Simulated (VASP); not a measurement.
# GePt: molecular dynamics

How do the atoms of GePt move at these temperatures? The start is a cell from a database of measured crystal structures.

Program: VASP 6.6.1. Level of theory: LDA; plane waves and PAW (Pt, Ge). Results are calculated unless marked as measured.

## (1) The structure

It takes space group Pnma (No. 62, orthorhombic). Conventional cell: a = 5.719 Å, b = 3.697 Å, c = 6.084 Å, α = 90.00°, β = 90.00°, γ = 90.00°. Nearest to Pt lie 6 Ge at 2.48 to 2.65 Å. Nearest to Ge lie 6 Pt at 2.48 to 2.65 Å. Farther neighbours are not listed.

As a file:

```
Pt Ge
1.0
     5.71900    0.00000    0.00000
     0.00000    3.69700    0.00000
     0.00000    0.00000    6.08400
Pt Ge
4 4
Cartesian
  0.0029 2.7728 4.9232
  2.8566 0.9243 1.8812
  2.8624 2.7728 4.2028
  5.7161 0.9243 1.1608
  4.6610 2.7728 2.4944
  3.9175 0.9243 5.5364
  1.8015 2.7728 0.5476
  1.0580 0.9243 3.5896
```

## (2) Relax the host

First cell and atoms are relaxed at a raised cutoff, so that later runs start from this functional's own cell.

File INCAR:

```
SYSTEM = GePt
PREC = Accurate
ENCUT = 350
EDIFF = 1E-06
NELM = 120
ISMEAR = 0
SIGMA = 0.1
LREAL = .FALSE.
ALGO = Normal
GGA = CA
NBANDS = 36
LASPH = .TRUE.
LORBIT = 11
LWAVE = .FALSE.
LCHARG = .FALSE.
KPAR = 4
IBRION = 2
NSW = 40
ISIF = 3
EDIFFG = -0.02
POTIM = 0.4
```

File POSCAR:

```
GePt
1.0
    5.7190000000      0.0000000000      0.0000000000
    0.0000000000      3.6970000000      0.0000000000
    0.0000000000      0.0000000000      6.0840000000
Pt Ge
4 4
Direct
    0.0005000000      0.7500000000      0.8092000000
    0.4995000000      0.2500000000      0.3092000000
    0.5005000000      0.7500000000      0.6908000000
    0.9995000000      0.2500000000      0.1908000000
    0.8150000000      0.7500000000      0.4100000000
    0.6850000000      0.2500000000      0.9100000000
    0.3150000000      0.7500000000      0.0900000000
    0.1850000000      0.2500000000      0.5900000000
```

File KPOINTS:

```
Automatic mesh
0
Gamma
4 5 3
0 0 0
```

The projector-augmented-wave data sets are Pt and Ge (LDA family, release 64).

The run is started by

```bash
> mpirun -np 4 vasp_std
```

Output:

```text
[banner, memory and clock lines left out]
running    4 mpi-ranks, on    1 nodes
 distrk:  each k-point on    1 cores,    4 groups
 distr:  one band on    1 cores,    1 groups

 POSCAR found type information on POSCAR PtGe
 POSCAR found :  2 types and       8 ions
 LDA part: xc-table for (Slater(with rela. corr.)+CA(PZ))
 , standard interpolation
 POSCAR, INCAR and KPOINTS ok, starting setup
 FFT: planning ... GRIDC
 FFT: planning ... GRID_SOFT
 FFT: planning ... GRID
 WAVECAR not read
 entering main loop
       N       E                     dE             d eps       ncg     rms          rms(c)
DAV:   1     0.213245110645E+03    0.21325E+03   -0.20578E+04  1296   0.103E+03
DAV:   2    -0.460611062407E+02   -0.25931E+03   -0.25091E+03  1524   0.228E+02
DAV:   3    -0.568071984494E+02   -0.10746E+02   -0.10549E+02  1576   0.435E+01
DAV:   4    -0.569518706705E+02   -0.14467E+00   -0.14403E+00  1524   0.520E+00
DAV:   5    -0.569541001627E+02   -0.22295E-02   -0.22281E-02  1488   0.636E-01    0.217E+01
DAV:   6    -0.551345545379E+02    0.18195E+01   -0.86744E+00  1420   0.174E+01    0.993E+00
DAV:   7    -0.548842882562E+02    0.25027E+00   -0.73952E-01  1420   0.516E+00    0.539E+00
DAV:   8    -0.548060486040E+02    0.78240E-01   -0.14092E-01  1488   0.187E+00    0.542E-01
DAV:   9    -0.548042350525E+02    0.18136E-02   -0.66086E-03  1456   0.420E-01    0.288E-01
DAV:  10    -0.548039750801E+02    0.25997E-03   -0.15161E-03  1468   0.180E-01    0.699E-02
DAV:  11    -0.548039495283E+02    0.25552E-04   -0.15470E-04  1516   0.644E-02    0.158E-02
DAV:  12    -0.548039497960E+02   -0.26773E-06   -0.62201E-06  1456   0.129E-02
   1 F= -.54803950E+02 E0= -.54796193E+02  d E =-.548039E+02
 curvature:   0.00 expect dE= 0.000E+00 dE for cont linesearch  0.000E+00
 trial: gam= 0.00000 g(F)=  0.212E-02 g(S)=  0.329E-01 ort = 0.000E+00 (trialstep = 0.100E+01)
 search vector abs. value=  0.350E-01
 bond charge predicted
       N       E                     dE             d eps       ncg     rms          rms(c)
DAV:   1    -0.550476104275E+02   -0.24366E+00   -0.43535E+00  1328   0.134E+01    0.331E+00
DAV:   2    -0.548152178653E+02    0.23239E+00   -0.10779E+00  1316   0.666E+00    0.970E-01
DAV:   3    -0.548036362572E+02    0.11582E-01   -0.42563E-02  1360   0.119E+00    0.502E-01
DAV:   4    -0.548007611222E+02    0.28751E-02   -0.16569E-02  1400   0.430E-01    0.113E-01
DAV:   5    -0.548005676870E+02    0.19344E-03   -0.14273E-03  1436   0.212E-01    0.857E-02
DAV:   6    -0.548006262767E+02   -0.58590E-04   -0.14260E-04  1508   0.612E-02    0.158E-02
DAV:   7    -0.548006159723E+02    0.10304E-04   -0.37514E-05  1392   0.316E-02    0.348E-03
DAV:   8    -0.548006163251E+02   -0.35286E-06   -0.27154E-06  1112   0.786E-03
   2 F= -.54800616E+02 E0= -.54792867E+02  d E =0.333347E-02
 trial-energy change:    0.003333  1 .order    0.003764   -0.035021    0.042550
 step:   0.4598(harm=  0.4515)  dis= 0.00161  next Energy=   -54.812042 (dE=-0.809E-02)
 bond charge predicted
       N       E                     dE             d eps       ncg     rms          rms(c)
DAV:   1    -0.548840382519E+02   -0.83422E-01   -0.12724E+00  1320   0.722E+00    0.171E+00
DAV:   2    -0.548160528316E+02    0.67985E-01   -0.31151E-01  1320   0.364E+00    0.615E-01
DAV:   3    -0.548129437153E+02    0.31091E-02   -0.12520E-02  1352   0.623E-01    0.333E-01
DAV:   4    -0.548121165114E+02    0.82720E-03   -0.52289E-03  1384   0.240E-01    0.614E-02
DAV:   5    -0.548120378350E+02    0.78676E-04   -0.50893E-04  1408   0.125E-01    0.472E-02
DAV:   6    -0.548120473758E+02   -0.95408E-05   -0.48653E-05  1512   0.379E-02    0.797E-03
DAV:   7    -0.548120464069E+02    0.96884E-06   -0.50354E-06  1448   0.122E-02
   3 F= -.54812046E+02 E0= -.54804233E+02  d E =-.809661E-02
 curvature:  -0.23 expect dE=-0.252E-03 dE for cont linesearch -0.215E-06
 trial: gam= 0.02672 g(F)=  0.102E-02 g(S)=  0.948E-04 ort = 0.182E-03 (trialstep = 0.892E+00)
 search vector abs. value=  0.115E-02
 bond charge predicted
       N       E                     dE             d eps       ncg     rms          rms(c)
DAV:   1    -0.548128982499E+02   -0.85087E-03   -0.43362E-02  1308   0.888E-01    0.616E-02
DAV:   2    -0.548129156167E+02   -0.17367E-04   -0.10463E-03  1536   0.165E-01    0.251E-02
DAV:   3    -0.548129012486E+02    0.14368E-04   -0.28636E-05  1524   0.283E-02    0.129E-02
DAV:   4    -0.548128963801E+02    0.48685E-05   -0.14061E-05  1460   0.180E-02    0.325E-03
DAV:   5    -0.548128963930E+02   -0.12886E-07   -0.72890E-07   744   0.418E-03
   4 F= -.54812896E+02 E0= -.54805085E+02  d E =-.849986E-03
 trial-energy change:   -0.000850  1 .order   -0.000849   -0.001002   -0.000696
 step:   2.9182(harm=  2.9182)  dis= 0.00841  next Energy=   -54.813685 (dE=-0.164E-02)
 bond charge predicted
       N       E                     dE             d eps       ncg     rms          rms(c)
DAV:   1    -0.548136973121E+02   -0.80093E-03   -0.22390E-01  1308   0.202E+00    0.140E-01
DAV:   2    -0.548137842696E+02   -0.86957E-04   -0.54196E-03  1536   0.376E-01    0.571E-02
DAV:   3    -0.548137103477E+02    0.73922E-04   -0.14863E-04  1516   0.646E-02    0.293E-02
DAV:   4    -0.548136850201E+02    0.25328E-04   -0.72533E-05  1460   0.410E-02    0.738E-03
DAV:   5    -0.548136851128E+02   -0.92722E-07   -0.40308E-06  1340   0.952E-03
   5 F= -.54813685E+02 E0= -.54805892E+02  d E =-.163871E-02
 curvature:  -1.50 expect dE=-0.959E-03 dE for cont linesearch -0.886E-07
 trial: gam= 0.57705 g(F)=  0.102E-03 g(S)=  0.538E-03 ort =-0.826E-05 (trialstep = 0.130E+01)
 search vector abs. value=  0.101E-02
 bond charge predicted
       N       E                     dE             d eps       ncg     rms          rms(c)
DAV:   1    -0.548149456090E+02   -0.12606E-02   -0.16615E-01  1300   0.181E+00    0.138E-01
DAV:   2    -0.548144891590E+02    0.45645E-03   -0.26254E-03  1572   0.278E-01    0.671E-02
DAV:   3    -0.548142964449E+02    0.19271E-03   -0.43288E-04  1480   0.101E-01    0.195E-02
DAV:   4    -0.548142942272E+02    0.22177E-05   -0.41049E-05  1492   0.266E-02    0.105E-02
DAV:   5    -0.548142936296E+02    0.59766E-06   -0.10304E-06   832   0.496E-03
   6 F= -.54814294E+02 E0= -.54806544E+02  d E =-.608517E-03
 trial-energy change:   -0.000609  1 .order   -0.000618   -0.000824   -0.000411
 step:   3.2182(harm=  2.5868)  dis= 0.00497  next Energy=   -54.814568 (dE=-0.883E-03)
 bond charge predicted
       N       E                     dE             d eps       ncg     rms          rms(c)
DAV:   1    -0.548158829415E+02   -0.15887E-02   -0.36480E-01  1300   0.268E+00    0.205E-01
DAV:   2    -0.548148769776E+02    0.10060E-02   -0.57773E-03  1572   0.413E-01    0.995E-02
DAV:   3    -0.548144513977E+02    0.42558E-03   -0.95736E-04  1484   0.150E-01    0.289E-02
DAV:   4    -0.548144465472E+02    0.48505E-05   -0.91072E-05  1488   0.396E-02    0.156E-02
DAV:   5    -0.548144452634E+02    0.12838E-05   -0.24766E-06  1136   0.744E-03    0.622E-03
DAV:   6    -0.548144451796E+02    0.83883E-07   -0.54334E-07   696   0.324E-03
   7 F= -.54814445E+02 E0= -.54806881E+02  d E =-.760067E-03
 curvature:  -1.57 expect dE=-0.623E-03 dE for cont linesearch -0.358E-04
 ZBRENT: interpolating
 opt :   2.5953  next Energy=   -54.814493 (dE=-0.807E-03)
 bond charge predicted
       N       E                     dE             d eps       ncg     rms          rms(c)
DAV:   1    -0.548146446694E+02   -0.19941E-03   -0.38296E-02  1300   0.869E-01    0.667E-02
DAV:   2    -0.548145379861E+02    0.10668E-03   -0.60724E-04  1572   0.134E-01    0.324E-02
DAV:   3    -0.548144930011E+02    0.44985E-04   -0.10071E-04  1484   0.488E-02    0.932E-03
DAV:   4    -0.548144924824E+02    0.51867E-06   -0.95763E-06  1460   0.129E-02
   8 F= -.54814492E+02 E0= -.54806854E+02  d E =-.807370E-03
 curvature:  -2.08 expect dE=-0.503E-03 dE for cont linesearch -0.172E-07
 trial: gam= 0.35979 g(F)=  0.135E-03 g(S)=  0.107E-03 ort =-0.290E-05 (trialstep = 0.156E+01)
 search vector abs. value=  0.371E-03
 bond charge predicted
       N       E                     dE             d eps       ncg     rms          rms(c)
DAV:   1    -0.548155022859E+02   -0.10093E-02   -0.52465E-02  1316   0.112E+00    0.144E-01
DAV:   2    -0.548148733283E+02    0.62896E-03   -0.22511E-03  1508   0.275E-01    0.575E-02
DAV:   3    -0.548147723663E+02    0.10096E-03   -0.20083E-04  1492   0.730E-02    0.274E-02
DAV:   4    -0.548147482625E+02    0.24104E-04   -0.66039E-05  1476   0.391E-02    0.102E-02
DAV:   5    -0.548147484823E+02   -0.21980E-06   -0.44120E-06  1260   0.929E-03
   9 F= -.54814748E+02 E0= -.54807099E+02  d E =-.256000E-03
 trial-energy change:   -0.000256  1 .order   -0.000255   -0.000375   -0.000135
 step:   2.4362(harm=  2.4362)  dis= 0.00213  next Energy=   -54.814786 (dE=-0.294E-03)
 reached required accuracy - stopping structural energy minimisation
```

Wall time 73 s (4 MPI ranks of Intel Xeon Platinum 8488C (Sapphire Rapids), shared host); peak memory 0.71 GiB.

The logs omit lines about the potential files and the build; timing stands in the text.

From OUTCAR (step 2):

```text
ion  position               nearest neighbor table
   1  0.001  0.750  0.809-   7 2.48   8 2.51   8 2.51   5 2.65   6 2.65   6 2.65   3 2.95   3 2.95
                             4 2.97   4 2.97
   2  0.499  0.250  0.309-   8 2.48   7 2.51   7 2.51   6 2.65   5 2.65   5 2.65   4 2.95   4 2.95
                             3 2.97   3 2.97
   3  0.501  0.750  0.691-   5 2.48   6 2.51   6 2.51   7 2.65   8 2.65   8 2.65   1 2.95   1 2.95
                             2 2.97   2 2.97
   4  0.999  0.250  0.191-   6 2.48   5 2.51   5 2.51   8 2.65   7 2.65   7 2.65   2 2.95   2 2.95
                             1 2.97   1 2.97
   5  0.815  0.750  0.410-   3 2.48   4 2.51   4 2.51   1 2.65   2 2.65   2 2.65
   6  0.685  0.250  0.910-   4 2.48   3 2.51   3 2.51   2 2.65   1 2.65   1 2.65
   7  0.315  0.750  0.090-   1 2.48   2 2.51   2 2.51   3 2.65   4 2.65   4 2.65
   8  0.185  0.250  0.590-   2 2.48   1 2.51   1 2.51   4 2.65   3 2.65   3 2.65

  LATTYP: Found a simple orthorhombic cell.
 ALAT       =     3.6970000000
 B/A-ratio  =     1.5469299432
 C/A-ratio  =     1.6456586421

 Subroutine GETGRP returns: Found  8 space group operations
 (whereof  2 operations were pure point group operations)

The static configuration has the point symmetry S_2 .
 The point group associated with its full space group is D_2h.

 Found     18 irreducible k-points:

   k-points           NKPTS =     18   k-points in BZ     NKDIM =     18   number of bands    NBANDS=     36

   dimension x,y,z NGX =    36 NGY =   24 NGZ =   40
   dimension x,y,z NGXF=    72 NGYF=   48 NGZF=   80

   ENCUT  =  350.0 eV  25.72 Ry    5.07 a.u.   8.72  5.64  9.28*2*pi/ulx,y,z

   NELECT =      56.0000    total number of electrons

 k-points in reciprocal lattice and weights: Automatic mesh
   0.00000000  0.00000000  0.00000000       0.017
   0.25000000  0.00000000  0.00000000       0.033
   0.50000000  0.00000000  0.00000000       0.017
   0.00000000  0.20000000  0.00000000       0.033
   0.25000000  0.20000000  0.00000000       0.067
   0.50000000  0.20000000  0.00000000       0.033
   0.00000000  0.40000000  0.00000000       0.033
   0.25000000  0.40000000  0.00000000       0.067
   0.50000000  0.40000000  0.00000000       0.033
[...]
0.25000000  0.40000000  0.33333333       0.133
   0.50000000  0.40000000  0.33333333       0.067

 average (electrostatic) potential at core
       1 -65.7392       2 -65.7392       3 -65.7392       4 -65.7392       5 -30.5807
       6 -30.5807       7 -30.5807       8 -30.5807

 E-fermi :   9.1424

 k-point     1 :       0.0000    0.0000    0.0000
  band No.  band energies     occupation
    ...
     24       6.3648      2.00000
     25       6.5507      2.00000
     26       7.6078      2.00000
     27       7.6614      2.00000
     28       8.1238      2.00000
     29       9.7986      0.00000
     30      10.1031      0.00000
     31      12.1294      0.00000
     32      12.3671      0.00000
     33      12.5121      0.00000
    ...

 k-point     2 :       0.2500    0.0000    0.0000
  band No.  band energies     occupation
    ...
     24       6.4114      2.00000
     25       6.4300      2.00000
     26       7.1889      2.00000
     27       8.2621      2.00000
     28       8.6282      2.00000
     29      10.2979      0.00000
     30      10.8793      0.00000
     31      11.3989      0.00000
     32      11.9626      0.00000
     33      12.2211      0.00000
    ...

 k-point     3 :       0.5000    0.0000    0.0000
  band No.  band energies     occupation
    ...
     24       6.3801      2.00000
     25       6.5806      2.00000
     26       6.5806      2.00000
     27       9.1354      1.07816
     28       9.1354      1.07816
     29      10.4543      0.00000
     30      10.4543      0.00000
     31      11.4486      0.00000
     32      11.4486      0.00000
     33      13.2218      0.00000
    ...

  Total        0.1553320      0.0582656      0.0159112      0.0000000      0.0000000      0.0000000
  in kB        1.9535860      0.7327971      0.2001128      0.0000000      0.0000000      0.0000000
  external PRESSURE =       0.9621653 kB  Pullay stress =       0.0000000 kB

  energy-cutoff  :      350.00
  volume of cell :      127.39
      direct lattice vectors                 reciprocal lattice vectors
     5.702688276 -0.000000000  0.000000000     0.175355894 -0.000000000  0.000000000
     0.000000000  3.674027845  0.000000000     0.000000000  0.272180844  0.000000000
     0.000000000  0.000000000  6.080185339     0.000000000  0.000000000  0.164468671

 POSITION                                       TOTAL-FORCE (eV/Angst)
 -----------------------------------------------------------------------------------
      5.70186      2.75552      4.91155        -0.006467      0.000000      0.007134
      2.85217      0.91851      1.87146         0.006467     -0.000000      0.007134
      2.85051      2.75552      4.20873        -0.006467      0.000000     -0.007134
      0.00083      0.91851      1.16863         0.006467     -0.000000     -0.007134
      4.64315      2.75552      2.50822        -0.007334      0.000000      0.002749
      3.91088      0.91851      5.54831         0.007334     -0.000000      0.002749
      1.79180      2.75552      0.53187        -0.007334      0.000000     -0.002749
      1.05954      0.91851      3.57197         0.007334     -0.000000     -0.002749
 -----------------------------------------------------------------------------------
    total drift:                                0.000000      0.000000      0.000000

  FREE ENERGIE OF THE ION-ELECTRON SYSTEM (eV)
  ---------------------------------------------------
  free  energy   TOTEN  =       -54.8147484823 eV

  energy  without entropy=      -54.7994494741  energy(sigma->0) =      -54.80709898

 reached required accuracy - stopping structural energy minimisation

 total charge
# of ion       s       p       d       tot
------------------------------------------
    1        0.664   0.642   8.205   9.511
    2        0.664   0.642   8.205   9.511
    3        0.664   0.642   8.205   9.511
    4        0.664   0.642   8.205   9.511
    5        1.130   1.166   0.130   2.426
    6        1.130   1.166   0.130   2.426
    7        1.130   1.166   0.130   2.426
    8        1.130   1.166   0.130   2.426
--------------------------------------------------
tot          7.177   7.232  33.338  47.746

[... 3 further parts left out ...]
```

The k-mesh is coarse for a metal. The data set Ge keeps the semicore shell frozen, which is cheaper and a little less accurate. The run keeps the 8 symmetry operations of its start, so it cannot find a distortion of lower symmetry.

The steps of the relaxation:

```tsv
step	energy less that of the first step (eV)	largest force (eV/Å)	pressure (GPa)	volume (Å³)
1	0.0000	0.1018	-1.87	128.63
2	0.0033	0.0560	2.51	125.85
3	-0.0081	0.0737	0.07	127.35
4	-0.0089	0.0501	0.05	127.38
5	-0.0097	0.0253	0.00	127.44
6	-0.0103	0.0106	-0.02	127.46
7	-0.0105	0.0289	-0.04	127.48
8	-0.0105	0.0220	-0.04	127.47
9	-0.0108	0.0096	0.10	127.39
```

```tsv
conventional cell, symmetrised	before	after	change
a (Å)	5.719	5.703	-0.3 %
b (Å)	3.697	3.674	-0.6 %
c (Å)	6.084	6.080	-0.1 %
volume (Å³/atom)	16.08	15.92	-1.0 %
```

The atoms that moved most (Å, as changes of fractional coordinates times the final cell):

```tsv
atom	dx	dy	dz	length
Ge7	-0.005	0.000	-0.015	0.016
Ge5	-0.005	0.000	0.015	0.016
Ge8	0.005	0.000	-0.015	0.016
Ge6	0.005	0.000	0.015	0.016
Pt1	-0.004	0.000	-0.009	0.009
Pt4	0.004	0.000	0.009	0.009
Pt3	-0.004	0.000	0.009	0.009
Pt2	0.004	0.000	-0.009	0.009
```

The relaxed structure:

```
Pt Ge
1.0
     5.70269    0.00000    0.00000
     0.00000    3.67403    0.00000
     0.00000    0.00000    6.08019
Pt Ge
4 4
Direct
  0.99985 0.75000 0.80780
  0.50015 0.25000 0.30780
  0.49985 0.75000 0.69220
  0.00015 0.25000 0.19220
  0.81420 0.75000 0.41252
  0.68580 0.25000 0.91252
  0.31420 0.75000 0.08748
  0.18580 0.25000 0.58748
```

Numbers from this step:

```yaml
electronic_cycles: 57
electrons: 56
free_energy_toten: -54.8147 eV
energy_at_zero_smearing: -54.8071 eV
fermi_energy: 9.142 eV
labelled_metallic_from_the_levels_on_this_mesh: yes
```

The run ended after 9 ionic steps, 0.011 eV below its first step, once forces and stress met EDIFFG = -0.02.

(Part 1 of 3 ends here.)

[Lines on the potential files, build, host, timing and source positions are cut from VASP's logs without a mark.]

[Logs are printed without paths, hosts, clocks, repeated set-up lines and the standing remarks that a program may print on its own settings, such as how far it seeks lower states.]

[Hosts, paths, dates, database ids (printed as entryN), source tags and the programs' standing remarks are cut or masked in the printed files.]

[Runs that stopped without an error message from VASP are left out.]
